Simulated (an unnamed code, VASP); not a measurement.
# Ta27CuN27 in two plane-wave programs, part 2 of 2

Aim: how closely do two programs agree when they are given the same cell, functional and k mesh?  The structure shown is the end of the VASP relaxation below.

VASP 6.6.1 and the unnamed code.

So far: The starting structure; VASP: relaxation, PBEsol.

### Step 3. The unnamed code: single point, PBEsol

Level of this step: the unnamed code beside VASP: Kohn-Sham DFT, plane waves, PBEsol (unnamed code).

The unnamed code runs on its default PAW (the set named soft_2) files.

The same cell, functional, mesh and smearing now go to the unnamed code, which takes its cutoff from its data sets.

Contents of input.yaml:

```yaml
crystal:
  lattice:
    - [8.77489131, 0.0, 0.0]
    - [-4.38744566, 7.59927879, 0.0]
    - [0.0, 0.0, 8.60565884]
  atoms:
    - { symbol: Ta, position: [0.99258762, 0.98564048, 0.1567695] }
    - { symbol: Ta, position: [0.99246191, 0.98556472, 0.50540722] }
    - { symbol: Ta, position: [0.99946039, 0.99954606, 0.83108439] }
    - { symbol: Ta, position: [0.9925716, 0.33964722, 0.15671803] }
    - { symbol: Ta, position: [0.99246059, 0.33950939, 0.50543083] }
    - { symbol: Ta, position: [0.99947687, 0.33256693, 0.83110946] }
    - { symbol: Ta, position: [0.99923158, 0.66597192, 0.16399668] }
    - { symbol: Ta, position: [0.99914619, 0.66589383, 0.49809677] }
    - { symbol: Ta, position: [0.99977829, 0.66618636, 0.83106468] }
    - { symbol: Ta, position: [0.33386276, 0.9983451, 0.16291676] }
    - { symbol: Ta, position: [0.33378238, 0.99834655, 0.49935893] }
    - { symbol: Ta, position: [0.33271008, 0.99935311, 0.8311684] }
    - { symbol: Ta, position: [0.34653224, 0.33961197, 0.15677764] }
    - { symbol: Ta, position: [0.34650923, 0.33957514, 0.50541144] }
    - { symbol: Ta, position: [0.33248693, 0.33257559, 0.8310879] }
    - { symbol: Ta, position: [0.33387649, 0.66818693, 0.16296636] }
    - { symbol: Ta, position: [0.33380955, 0.66817212, 0.49933254] }
    - { symbol: Ta, position: [0.33270255, 0.66598561, 0.83115696] }
    - { symbol: Ta, position: [0.66405248, 0.99835863, 0.1629632] }
    - { symbol: Ta, position: [0.66396862, 0.99836849, 0.49936524] }
    - { symbol: Ta, position: [0.66603995, 0.99933565, 0.83115314] }
    - { symbol: Ta, position: [0.66621502, 0.33293437, 0.16393562] }
    - { symbol: Ta, position: [0.66614937, 0.33291223, 0.49812826] }
    - { symbol: Ta, position: [0.66590613, 0.33230698, 0.83113989] }
    - { symbol: Ta, position: [0.66626117, 0.66595781, 0.16398695] }
    - { symbol: Ta, position: [0.66618387, 0.66590851, 0.49810759] }
    - { symbol: Ta, position: [0.66589091, 0.66625351, 0.83111138] }
    - { symbol: "N", position: [0.2222704, 0.10991262, 0.99687897] }
    - { symbol: "N", position: [0.23186299, 0.10031992, 0.33111477] }
    - { symbol: "N", position: [0.22222589, 0.10982524, 0.6653316] }
    - { symbol: "N", position: [0.22228364, 0.44508161, 0.99692109] }
    - { symbol: "N", position: [0.23190263, 0.46425574, 0.33116573] }
    - { symbol: "N", position: [0.2222568, 0.44509623, 0.66529311] }
    - { symbol: "N", position: [0.22194102, 0.77726402, 0.99680367] }
    - { symbol: "N", position: [0.22276096, 0.77775044, 0.33111701] }
    - { symbol: "N", position: [0.22178591, 0.77725181, 0.66546182] }
    - { symbol: "N", position: [0.55485909, 0.11019072, 0.99679475] }
    - { symbol: "N", position: [0.55445928, 0.10944789, 0.33107466] }
    - { symbol: "N", position: [0.55485163, 0.11029503, 0.66549899] }
    - { symbol: "N", position: [0.5592458, 0.44596283, 0.99455248] }
    - { symbol: "N", position: [0.55689902, 0.4447899, 0.33101899] }
    - { symbol: "N", position: [0.55922229, 0.44596227, 0.66769516] }
    - { symbol: "N", position: [0.5548419, 0.77727994, 0.99683016] }
    - { symbol: "N", position: [0.55450038, 0.77772465, 0.33112731] }
    - { symbol: "N", position: [0.5548639, 0.77729479, 0.66549012] }
    - { symbol: "N", position: [0.88702835, 0.10986304, 0.99695627] }
    - { symbol: "N", position: [0.86791069, 0.1003696, 0.33126469] }
    - { symbol: "N", position: [0.88697414, 0.1098114, 0.66534284] }
    - { symbol: "N", position: [0.88622815, 0.44595327, 0.99452405] }
    - { symbol: "N", position: [0.88736187, 0.44476536, 0.33105167] }
    - { symbol: "N", position: [0.88616845, 0.44588474, 0.66768135] }
    - { symbol: "N", position: [0.88621223, 0.77294299, 0.99450681] }
    - { symbol: "N", position: [0.88737069, 0.77526871, 0.33103975] }
    - { symbol: "N", position: [0.8861502, 0.77285034, 0.66769654] }
    - { symbol: Cu, position: [0.11060105, 0.2216228, 0.33116911] }
hamiltonian:
  xc: pbesol
  pseudopotentials: { kind: paw }
kpoints:
  mp_grid: { grid: [3, 3, 2] }
scf:
  occupations: { method: methfessel_paxton, width: 0.15 }
  n_extra_bands: 17
output:
  forces: true
  eigenvalues: true
```

Launch:

```
$ dft run input.yaml --threads 4 --pin off --max-ram 18432MiB --backend cpu --events-out ev --progress --plain --runs-dir out
```

Numbers of over 12 decimals in the logs are rounded to 6 here.

The log of the run:

```text
scf.n_extra_bands = 17 over 253 filled bands (N_el = 505.0): the run solves 270 bands
Engine: dft, aarch64-unknown-linux-gnu
Pseudopotentials: kind: paw
Pseudopotential: Ta, paw, valence charge 13, recommended cutoff 420 eV (normal), Ta.paw
Pseudopotential: N, paw, valence charge 5, recommended cutoff 420 eV (normal), N.paw
Pseudopotential: Cu, paw, valence charge 19, recommended cutoff 420 eV (normal), Cu.paw
Functional definition: PBEsol
  exchange = pbesol_x
  correlation = pbesol_c
Crystal: 55 atoms, lattice volume = 573.850 Å³
Basis set: ecut = 420 eV, 11267 PW (Γ), exchange–correlation on 120×120×120 points (8 copies of the dense FFT grid, shifted against one another)
Bands: 270, of which v1, the nominal top of the filled ones, is band 253 counted from 1 (252 counted from 0)
Symmetry: 1 space group operations
Space group: P1 (ITA 1), of the structure as read, at distance tolerance 8.3e-5 Å
k-points: 10 of 18 (time reversal used)
Non-local potential: Ta, projectors of the file, l = 0: 3, l = 1: 2, l = 2: 2, l = 3: 1
Non-local potential: N, projectors of the file, l = 0: 2, l = 1: 2, l = 2: 1
Non-local potential: Cu, projectors of the file, l = 0: 3, l = 1: 2, l = 2: 3, l = 3: 1
PAW form: soft (Blöchl's): semilocal exchange-correlation on the pseudo side does not see the compensation charge
PAW frozen core: Ta, regenerated for the run's functional, and the local potential with it (the file was generated under x = pbe(κ = 0.804, μ = 0.219515), c = pbe(β = 0.066725))
PAW frozen core: N, regenerated for the run's functional, and the local potential with it (the file was generated under x = pbe(κ = 0.804, μ = 0.219515), c = pbe(β = 0.066725))
PAW frozen core: Cu, regenerated for the run's functional, and the local potential with it (the file was generated under x = pbe(κ = 0.804, μ = 0.219515), c = pbe(β = 0.066725))
PAW one-centre angular grid: Ta, 590 points (default); XC on 64 Gauss nodes
PAW one-centre angular grid: N, 110 points (default); XC on 64 Gauss nodes
PAW one-centre angular grid: Cu, 590 points (default); XC on 64 Gauss nodes
Initial density: superposition of atomic densities (neutral atoms: chi_scale 0, normalization atom), corrected by the library's trained network
Initial wavefunctions: pseudopotential atomic-orbital guess
Functional: x = pbesol(κ = 0.804, μ = 0.123457), c = pbesol(β = 0.046)
SCF iter   1: F=—  HF=-281647.667436 eV  |F-HF|=—  |Δ(HF+E_count)|=         —  Δρ=1.93e-2  dr2=2.19e0  ethr=1.77e-3  ⟨swp⟩=5.8  Hψ=9797  notcnv=0
preconditioner: auto → Kerker (q_TF=auto, 2.671 Å⁻¹)  [metal: Δε(μ)=0.092 eV  Ē_g=8.630 eV  σ=0.150 eV  W_gap=0.50  n_scr=198 (ndim 8)  ℏωp=26.0 eV  f_vac=0.000  D(μ)=7.75/eV (n_scr^D=28)]
SCF iter   2: F=—  HF=-281647.229040 eV  |F-HF|=—  |Δ(HF+E_count)|=   4.38e-1  S|Δr|=    0.00e0  Δρ=5.62e-3  dr2=1.59e-1  ethr=4.33e-4  ⟨swp⟩=2.0  Hψ=4776  notcnv=0  defer=36
SCF iter   3: F=—  HF=-281647.224441 eV  |F-HF|=—  |Δ(HF+E_count)|=   4.60e-3  S|Δr|=    0.00e0  Δρ=5.16e-3  dr2=1.14e-1  ethr=3.14e-5  ⟨swp⟩=2.0  Hψ=5184  notcnv=0  defer=36
SCF iter   4: F=—  HF=-281647.208487 eV  |F-HF|=—  |Δ(HF+E_count)|=   1.60e-2  S|Δr|=    0.00e0  Δρ=2.33e-3  dr2=2.81e-2  ethr=2.25e-5  ⟨swp⟩=2.0  Hψ=5224  notcnv=0  defer=38
SCF iter   5: F=—  HF=-281647.203119 eV  |F-HF|=—  |Δ(HF+E_count)|=   5.37e-3  S|Δr|=    0.00e0  Δρ=8.45e-4  dr2=4.89e-3  ethr=5.56e-6  ⟨swp⟩=2.0  Hψ=5588  notcnv=0  defer=43
SCF iter   6: F=—  HF=-281647.202230 eV  |F-HF|=—  |Δ(HF+E_count)|=   8.90e-4  S|Δr|=    0.00e0  Δρ=3.18e-4  dr2=6.22e-4  ethr=9.69e-7  ⟨swp⟩=2.0  Hψ=3731  notcnv=0  defer=43
SCF iter   7: F=—  HF=-281647.202116 eV  |F-HF|=—  |Δ(HF+E_count)|=   1.13e-4  S|Δr|=    0.00e0  Δρ=7.18e-5  dr2=3.76e-5  ethr=1.23e-7  ⟨swp⟩=2.0  Hψ=5149  notcnv=0  defer=43
SCF iter   8: F=—  HF=-281647.203184 eV  |F-HF|=—  |Δ(HF+E_count)|=   1.07e-3  S|Δr|=    0.00e0  Δρ=5.28e-5  dr2=1.89e-5  ethr=7.45e-9  ⟨swp⟩=2.0  Hψ=5176  notcnv=0  defer=43
SCF iter   9: F=—  HF=-281647.203180 eV  |F-HF|=—  |Δ(HF+E_count)|=   4.11e-6  S|Δr|=    0.00e0  Δρ=1.54e-5  dr2=1.05e-6  ethr=3.74e-9  ⟨swp⟩=2.0  Hψ=5152  notcnv=0  defer=43
SCF iter  10: F=—  HF=-281647.203180 eV  |F-HF|=—  |Δ(HF+E_count)|=   4.04e-7  S|Δr|=    0.00e0  Δρ=5.37e-6  dr2=2.32e-7  ethr=2.09e-10  ⟨swp⟩=2.0  Hψ=5140  notcnv=0  defer=43
SCF iter  11: F=-281647.203180 eV  HF=-281647.203180 eV  |F-HF|=5.24e-9  |Δ(HF+E_count)|=   3.66e-8  S|Δr|=    0.00e0  Δρ=1.00e-6  dr2=7.41e-9  ethr=1.98e-11  ⟨swp⟩=11.0  Hψ=10297  notcnv=0
SCF 1 converged in 11 iterations: F = -281647.203180 eV  dr2 = 7.41e-9
  greatest PAW one-centre occupation: 1.000 electrons in one spin orbital (limit 2), on the Cu atom at site 54 (counted from 0), in its partial waves of l = 0
SCF converged after 11 iterations
Stability not checked: this state was not tested for a lower state beside it, because cold or Methfessel-Paxton smearing, or corrected tetrahedra, fill the levels in a way that the test cannot read (fill_not_monotonic; see scf.lower_state_search)
Free energy (F): -281647.203180 eV
Harris-Foulkes:  -281647.203180 eV  (|F-HF|=5.24e-9)
Internal energy: -281647.187225 eV  (E = F + TS)
E sigma→0 (E₀):  -281647.199191 eV
Entropy (-TS):   -0.015955 eV (-0.290 meV/atom)
Fermi energy:    21.228875 eV
Step filling:    the computed levels leave a gap of 0.0747 eV = 0.5 smearing widths at the electron count; against every level under it full and every level over it empty, smearing changes F+E_penalty+E_count by -3.949 meV and its σ→0 estimate by +0.040 meV
--- Per-component energies (eV) ---
  E_band       = -1460.692671
  E_kinetic    = 13842.203551
  E_local      = -21799.280743  (includes V_loc(G=0)·N_el)
  E_nonlocal   = 2096.987915
  E_hartree    = 8125.298719
  E_xc         = -7615.590858
  E_vxc        = -7750.670999  (∫ρ·V_xc dr)
  E_paw        = -228308.540714  (= ΣΔE_a)
  E_vpaw       = -4100.537127  (= ΣTr[D̂ρ^β])
  E_aug_tail   = 0.005634  (compensation charges beyond the density's cutoff)
  E_ewald      = -47995.004054
  E_core_change = 6.733325  (= ΣΔE_core)
  E_smearing   = -0.015955  (= −TS)
  E_closure    = -0.000000  (closes the sum)
  Σ components = -281647.203180   (vs F -281647.203180, Δ=0.00e0)
--- Forces (eV/Å), atoms counted from 1 ---
  atom   1  Ta    -0.00198371    -0.02861732    -0.01790546
  atom   2  Ta     0.00366701    -0.03143151     0.02774401
  atom   3  Ta     0.00641824     0.01534256     0.00481882
  atom   4  Ta    -0.01717292     0.00722571     0.00534107
  atom   5  Ta    -0.02855384     0.02882217     0.01952386
  atom   6  Ta     0.01504218    -0.00233785    -0.00379546
  atom   7  Ta     0.00144660    -0.00500501     0.01110553
  atom   8  Ta     0.00202609     0.00094384     0.00762521
  atom   9  Ta    -0.01582354    -0.00223572     0.00680712
  atom  10  Ta    -0.04722363     0.02213739     0.04554568
  atom  11  Ta    -0.03746973     0.01784104    -0.05122841
  atom  12  Ta     0.00567299    -0.00003057    -0.01255563
  atom  13  Ta     0.02944246     0.01665753    -0.02332517
  atom  14  Ta     0.03576736     0.02705693     0.03163903
  atom  15  Ta    -0.00078477     0.00053630     0.00182138
  atom  16  Ta    -0.00605613    -0.04897147     0.03617850
  atom  17  Ta    -0.00129855    -0.04713691    -0.04067858
  atom  18  Ta     0.00237245     0.01277104    -0.00985141
  atom  19  Ta     0.03299722     0.01989060     0.04036197
  atom  20  Ta     0.03837557     0.01134928    -0.04685819
  atom  21  Ta    -0.00272473     0.00224811    -0.00259981
  atom  22  Ta    -0.00007737     0.00561277     0.03142343
  atom  23  Ta     0.00489623     0.01023331     0.00033806
  atom  24  Ta    -0.00993036     0.02076514    -0.01485809
[...]
atom  48  N     -0.00199115    -0.00110789     0.00833935
  atom  49  N      0.01027696    -0.00781162    -0.00399042
  atom  50  N      0.00830102    -0.00549580     0.00065895
  atom  51  N      0.00998628    -0.00563677    -0.00306191
  atom  52  N      0.00133348     0.01452744    -0.00031618
  atom  53  N     -0.00007416     0.01015309     0.00370092
  atom  54  N     -0.00180892     0.02055406    -0.00819233
  atom  55  Cu    -0.02159043    -0.00142475    -0.01623940
  max |Σ_I F_I| component: 1.23e-6 eV/Å
--- Band table (eV; the first three rows and the last of 10) ---
  k-point 0: bands = [... 249 lower, 20.9846, 21.0086, 21.0087, 21.0941, 21.0949, 21.4750, 21.7723, 21.9253, ... 13 higher]
  k-point 1: bands = [... 249 lower, 20.4815, 20.5326, 20.7718, 20.7719, 22.4274, 22.4278, 22.4774, 22.4788, ... 13 higher]
  k-point 2: bands = [... 249 lower, 20.1193, 20.1854, 20.3307, 21.2685, 21.3502, 22.1123, 22.2149, 22.2951, ... 13 higher]
  k-point 9: bands = [... 249 lower, 20.1079, 20.2159, 20.3220, 21.1937, 22.1906, 22.1989, 22.2310, 22.2654, ... 13 higher]
```

Run time: 97 s. Hardware: 4 threads of Arm Neoverse V1, shared host; peak memory 3.6 GiB; 6.4 min of CPU time.

### Step 4. Differences

Known differences besides the PAW data sets themselves: the data sets hold 505 valence electrons in the unnamed code (default PAW (the set named soft_2) files) and 281 in VASP; the cutoff is 420 eV in the unnamed code and 400 eV in VASP (PREC = Normal, projectors in real space); the unnamed code makes its cores anew for this functional, VASP keeps those of its PBE data sets. Total energies have different zeros and are not compared.

At this near-relaxed geometry the largest component of a force difference is 68 meV/Å.

### Step 5. Further runs

The difference is large enough to ask for its cause, so further runs change the set-up of one program at a time, as the table lists.

```
                                                           run  r.m.s. force difference (meV/Å)
                                                      as above                               17
cores kept as stored, as VASP does, whose cores stay as stored                               17
```

The further unnamed-code run took 2.2 min on 4 threads of Arm Neoverse V1, shared host.

### Step 6. What came out

| Item | Value |
| --- | --- |
| r.m.s. force difference (single point, PBEsol) | 17 meV/Å |

What this shows: The r.m.s. force difference is 17 meV/Å (single point, PBEsol), beyond the 12 meV/Å picked in this series as the mark of a large difference. For single point, PBEsol: no further run halves the r.m.s. force difference; only the unnamed code's side was varied. 2 further runs on this material are not shown. Differences of this kind measure data sets and numerical settings, not the functional's error against experiment.

[Lines on the potential files, build, host, timing and source positions are cut from VASP's logs without a mark.]

[Logs are printed without paths, hosts, clocks, repeated set-up lines and the standing remarks that a program may print on its own settings, such as how far it seeks lower states.]

[Hosts, paths, dates, database ids (printed as entryN), source tags and the programs' standing remarks are cut or masked in the printed files.]
